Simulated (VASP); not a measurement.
# Adsorption of C2H2 on the (0 0 1) face of PtSe2, part 6 of 6

Wanted: the adsorption energy and geometry of C2H2 on the (0 0 1) face of PtSe2. The molecule starts over a hollow site, flat. The start is a cell from a database of measured crystal structures.

VASP 6.6.1, plane waves and PAW; the level of theory is named at each step.

So far. Step 7 (Potential and states with the molecule): The vacuum level lies 5.63 eV above the highest filled level at the upper face; the two faces differ by 0.09 eV, the step that the slab's dipole of -0.023 e·Å makes.

The database entry behind the starting cell has ideal inner coordinates that were not refined, so it need not match the best structure at ambient conditions.

**9. Slab, bad settings**

This step: PBEsol; plane waves and PAW (Se, Pt, C, H) (VASP 6.6.1).

As a lesson, the run is repeated with a fault in its input.

Input file INCAR:

```
SYSTEM = HPt2CSe4
PREC = Normal
ENCUT = 30
EDIFF = 1E-06
NELM = 68
ISMEAR = 0
SIGMA = 0.05
LREAL = Auto
ALGO = Fast
GGA = PS
NBANDS = 65
LASPH = .TRUE.
LORBIT = 11
LWAVE = .FALSE.
LCHARG = .FALSE.
NCORE = 4
IDIPOL = 3
LDIPOL = .TRUE.
DIPOL = 0.5 0.5 0.508
LVHAR = .TRUE.
LVACPOTAV = .TRUE.
```

Input file POSCAR:

```
HPt2CSe4
1.0
    7.4480012092      0.0000000000      0.0000000000
   -3.7240006046      6.4501582546      0.0000000000
    0.0000000000      0.0000000000     20.5310000000
Se Pt C H
8 4 2 2
Selective dynamics
Direct
    0.3333333300      0.1666666700      0.3920900100  F F F
    0.3333333300      0.6666666700      0.3920900100  F F F
    0.8333333300      0.1666666700      0.3920900100  F F F
    0.8333333300      0.6666666700      0.3920900100  F F F
    0.1667863695      0.3331531322      0.5167665031  T T T
    0.1679406939      0.8342972203      0.5170851596  T T T
    0.6661406877      0.3317490955      0.5170313098  T T T
    0.6654974317      0.8340463384      0.5170750303  T T T
    0.9996920859      0.9997226996      0.4546769668  T T T
    0.0000703351      0.5002285601      0.4546311253  T T T
    0.4997789107      0.0001804852      0.4541320645  T T T
    0.5002834494      0.5000779441      0.4547119470  T T T
    0.8510589045      0.6837983786      0.6691515715  T T T
    0.9175433767      0.5657045488      0.6655207716  T T T
    0.7919666333      0.7889759414      0.6705504260  T T T
    0.9766002214      0.4605744275      0.6608358673  T T T
```

Input file KPOINTS:

```
Automatic mesh
0
Gamma
3 3 1
0 0 0
```

PAW data sets: Se, Pt, C and H (PBE family, release 64).

Run with:

```bash
$ mpirun -np 4 vasp_std
```

The log of the run:

```text
[... set-up lines as in an earlier step ...]
 entering main loop
       N       E                     dE             d eps       ncg     rms          rms(c)
DAV:   1    -0.529825071153E+03   -0.52983E+03   -0.77640E+03   962   0.144E+02
DAV:   2    -0.657258526633E+03   -0.12743E+03   -0.12250E+03   776   0.661E+01
DAV:   3    -0.661411457071E+03   -0.41529E+01   -0.40634E+01   804   0.111E+01
DAV:   4    -0.661473862664E+03   -0.62406E-01   -0.62035E-01   812   0.108E+00
DAV:   5    -0.661474972623E+03   -0.11100E-02   -0.11088E-02   780   0.122E-01BRMIX: very serious problems
 the old and the new charge density differ
 old charge density:    98.00000 new   98.00286
    0.293E+02
RMM:   6    -0.248550920866E+03    0.41292E+03   -0.49598E+02   870   0.395E+01BRMIX: very serious problems
 the old and the new charge density differ
 old charge density:    98.00286 new   98.00389
    0.209E+02
RMM:   7    -0.126406186120E+03    0.12214E+03   -0.70662E+02  1025   0.510E+01BRMIX: very serious problems
 the old and the new charge density differ
 old charge density:    98.00389 new   98.00488
    0.420E+01
RMM:   8    -0.123088832991E+03    0.33174E+01   -0.16473E+02   929   0.222E+01    0.360E+01
RMM:   9    -0.129368475824E+03   -0.62796E+01   -0.76587E+01   948   0.111E+01    0.215E+01
RMM:  10    -0.129976786774E+03   -0.60831E+00   -0.37318E+01   891   0.780E+00    0.123E+01
RMM:  11    -0.130660857662E+03   -0.68407E+00   -0.18264E+01   904   0.533E+00    0.696E+00
[...]
RMM:  66    -0.132865184326E+03    0.62243E+00   -0.48542E-02  1300   0.759E-01    0.786E+00
RMM:  67    -0.132883104926E+03   -0.17921E-01   -0.65547E-02  1112   0.404E-01    0.793E+00
RMM:  68    -0.132894272971E+03   -0.11168E-01   -0.61192E-02  1101   0.367E-01
 -----------------------------------------------------------------------------
|                                                                             |
|           W    W    AA    RRRRR   N    N  II  N    N   GGGG   !!!           |
|           W    W   A  A   R    R  NN   N  II  NN   N  G    G  !!!           |
|           W    W  A    A  R    R  N N  N  II  N N  N  G       !!!           |
|           W WW W  AAAAAA  RRRRR   N  N N  II  N  N N  G  GGG   !            |
|           WW  WW  A    A  R   R   N   NN  II  N   NN  G    G                |
|           W    W  A    A  R    R  N    N  II  N    N   GGGG   !!!           |
|                                                                             |
|     The minimum charge density times volume of the cell along the axis      |
|     of the dipole correction is larger 1E-1, which could mean that your     |
|     workfunction is not accurate as there is no field free region in        |
|     your cell. Please consider either increasing the size of your cell      |
|     along the dipole correction (vacuum dimension) or perhaps               |
|     increasing the precision of your calculation.                           |
|                                                                             |
 -----------------------------------------------------------------------------

 [... a notice as in an earlier step ...]

 -----------------------------------------------------------------------------
|                                                                             |
|           W    W    AA    RRRRR   N    N  II  N    N   GGGG   !!!           |
|           W    W   A  A   R    R  NN   N  II  NN   N  G    G  !!!           |
|           W    W  A    A  R    R  N N  N  II  N N  N  G       !!!           |
|           W WW W  AAAAAA  RRRRR   N  N N  II  N  N N  G  GGG   !            |
|           WW  WW  A    A  R   R   N   NN  II  N   NN  G    G                |
|           W    W  A    A  R    R  N    N  II  N    N   GGGG   !!!           |
|                                                                             |
|     The electronic self-consistency was not achieved in the given           |
|     number of steps (NELM). The forces and other quantities evaluated       |
|     might not be reliable so examine the results carefully. If you find     |
|     spurious results, we suggest increasing NELM, if you were close to      |
|     convergence or switching to a different ALGO or adjusting the           |
|     density mixing parameters otherwise.                                    |
|                                                                             |
 -----------------------------------------------------------------------------

   1 F= -.13289427E+03 E0= -.13289114E+03  d E =-.626878E-02
 -----------------------------------------------------------------------------
|                                                                             |
|           W    W    AA    RRRRR   N    N  II  N    N   GGGG   !!!           |
|           W    W   A  A   R    R  NN   N  II  NN   N  G    G  !!!           |
|           W    W  A    A  R    R  N N  N  II  N N  N  G       !!!           |
|           W WW W  AAAAAA  RRRRR   N  N N  II  N  N N  G  GGG   !            |
|           WW  WW  A    A  R   R   N   NN  II  N   NN  G    G                |
|           W    W  A    A  R    R  N    N  II  N    N   GGGG   !!!           |
|                                                                             |
|     The minimum charge density times volume of the cell along the axis      |
|     of the dipole correction is larger 1E-1, which could mean that your     |
|     workfunction is not accurate as there is no field free region in        |
|     your cell. Please consider either increasing the size of your cell      |
|     along the dipole correction (vacuum dimension) or perhaps               |
|     increasing the precision of your calculation.                           |
|                                                                             |
 -----------------------------------------------------------------------------

 [... a notice as in an earlier step ...]
```

Run time: 28 s. Hardware: 4 MPI ranks of Intel Xeon 6975P-C (Granite Rapids), shared host; peak memory 0.39 GiB.

Parts of OUTCAR (step 9):

```text
 dipolmoment           0.000000      0.000000      0.158665 electrons x Angstroem

 k-point     1 :       0.0000    0.0000    0.0000
  band No.  band energies     occupation
    ...
     46      -2.4921      2.00000
     47      -2.2979      2.00000
     48      -1.1181      2.00000
     49      -1.1051      2.00000
     50      -1.0955      2.00000
     51       2.3566      0.00000
     52       2.5770      0.00000
     53       2.8760      0.00000
     54       3.0407      0.00000
     55       3.1067      0.00000
    ...

  Total     -227.3838156   -273.8184685   -443.6050263   -100.5887942      6.2932521    -10.7733881
  in kB     -369.3600502   -444.7880471   -720.5876741   -163.3954553     10.2226973    -17.5001864
  external PRESSURE =    -511.5785904 kB  Pullay stress =       0.0000000 kB

 POSITION                                       TOTAL-FORCE (eV/Angst)
 -----------------------------------------------------------------------------------
      1.86200      1.07503      8.05000        -0.106703      0.098068    -14.843554
     -0.00000      4.30011      8.05000        -0.426604      0.146135    -15.079045
      5.58600      1.07503      8.05000        -0.007162     -0.038676    -14.814829
      3.72400      4.30011      8.05000        -0.031075     -0.175194    -15.273078
      0.00156      2.14889     10.60973         0.624285      0.285810     14.947488
     -1.85610      5.38135     10.61628         0.065416      0.005270     14.928455
      3.72598      2.13983     10.61517        -0.341409     -0.222638     15.162347
      1.85064      5.37973     10.61607        -0.592320     -0.332213     14.183471
      3.72274      6.44837      9.33497         0.781310     -0.375063     -0.115842
     -1.86233      3.22655      9.33403        -0.199899      0.826344     -0.489986
      3.72168      0.00116      9.32379        -0.008816      0.239629     -0.273943
      1.86382      3.22558      9.33569         0.103272     -0.061977      1.827665
      3.79222      4.41061     13.73835       -49.898033     41.260647      4.859927
      4.72718      3.64888     13.66381        50.642322    -42.009767     -4.051354
      2.96042      5.08902     13.76707       -23.816938     19.380515      1.305959
      5.55854      2.97078     13.56762        23.212356    -19.026890     -2.273683
 -----------------------------------------------------------------------------------
    total drift:                                0.439037      0.044975     -2.871899

  FREE ENERGIE OF THE ION-ELECTRON SYSTEM (eV)
  ---------------------------------------------------
  free  energy   TOTEN  =      -132.8942729712 eV

  energy  without entropy=     -132.8880041950  energy(sigma->0) =     -132.89113858

[... 5 parts as in an earlier step ...]

[... 13 further parts left out ...]
[key lines of the parts left out:]
E-fermi :  -0.2353
```

The electronic loop ended without reaching EDIFF, so its numbers are not used.

At the end rms(c) stands at 8e-01, with no steady fall over the second half of the cycles shown.

The fault in the input: cutoff typed in rydberg (ENCUT = 30). ENCUT is in eV: 1 Ry is 13.6 eV.

**10. What came out**

```yaml
adsorption_energy: -0.0199 eV
shortest_molecule_surface_distance: 3.35 Å
nearest_pair: H-Se
highest_filled_level_below_the_vacuum_with_the_molecule: 5.63 eV
change_of_that_level_s_depth: -0.121 eV
```

**Reading.** C2H2 binds by 0.02 eV, with H-Se at 3.35 Å as the closest contact, and the energy to take an electron out through the upper face falls by 0.12 eV. At the end the adsorbate's closest contact with the slab is H-Se at 3.35 Å, 1.15 Å to the side of the slab's atom, and its lowest atom lies 2.95 Å above the highest atom of the slab. The most stretched bond, C-H, goes from 1.07 Å in the free molecule to 1.08 Å, so the molecule stays whole. The closest contact is 2.22 times the sum of the covalent radii, too long for a chemical bond. All runs with the molecule are without spin. The energy includes any attraction or repulsion between the molecule and its images. The functional lacks long-range dispersion, so weak binding is likely underestimated. The energy holds no zero-point or thermal part and belongs to this coverage, this thin slab and the geometry reached, which no test shows to be a minimum. Semilocal band edges put the ionisation potential too low and the gap too small. Spin-orbit coupling is left out, which matters for the heavy elements here. The cell in the plane was kept as given and was not relaxed here. The slab has a gap, so the level below the vacuum is counted from the highest filled level. A relaxation stopped short of its threshold, at a residual force of 0.11 eV/Å, so the energy of that state, where it is used, is an upper bound. The slab is a single thin layer, with no crystal below it.

[Lines on the potential files, build, host, timing and source positions are cut from VASP's logs without a mark.]

[Logs are printed without paths, hosts, clocks, repeated set-up lines and the standing remarks that a program may print on its own settings, such as how far it seeks lower states.]

[Hosts, paths, dates, database ids (printed as entryN), source tags and the programs' standing remarks are cut or masked in the printed files.]

[Runs that stopped without an error message from VASP are left out.]

[In band tables of VASP the shares of atoms and orbitals are scaled to a sum of 1 inside the atoms' spheres.]
